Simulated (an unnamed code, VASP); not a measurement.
One calculation of LaTe, two programs

```
La Te
1.0
     0.00000    3.21800    3.21800
     3.21800    0.00000    3.21800
     3.21800    3.21800    0.00000
La Te
1 1
Cartesian
  0.0000 0.0000 0.0000
  3.2180 3.2180 3.2180
```

Alike in both runs: task single point; functional PBE; k mesh 7 × 7 × 7; occupations gaussian, width 0.014 eV; no spin polarisation.

|  | VASP | unnamed code |
| --- | --- | --- |
| version | VASP 6.6.1 | unnamed code |
| potentials or method | VASP PAW PBE potentials, release 64 (La, Te) | unnamed-code PAW |
| plane-wave cutoff (eV) | 520 | 420 |
| valence electrons in the cell | 17 | 27 |

VASP gave:

```
gap on the k mesh at the Fermi level (eV) : none
pressure (GPa)                            : 1.3
```

Question: What did the unnamed code give for the same quantities?

Answer: gap on the k mesh at the Fermi level (eV): none; pressure (GPa): 1.4.

A gap of «none» marks a metal or a gap that the smearing closes. The two sets of potentials don't hold the same shells in valence.

Spin-orbit coupling is left out, which matters for the levels of La, Te.

How long it took:

|  | VASP | unnamed code |
| --- | --- | --- |
| wall time | not given | 0.8 s |
| run on | 1 core | 2 threads |
| processor | Intel Xeon Platinum 8259CL (Skylake/Cascade Lake) | Intel Xeon 6975P-C (Granite Rapids) |
| launch command | `mpirun -np 1 vasp_std > vasp.out` | `dft run input.yaml --threads 2 --pin off --max-ram 5632MiB --backend cpu --events-out ev --progress --plain --runs-dir out` |

Each time is that of a single run on a host shared with other jobs, which can slow it. A run may also have computed things that aren't shown. The unnamed code was a development build.
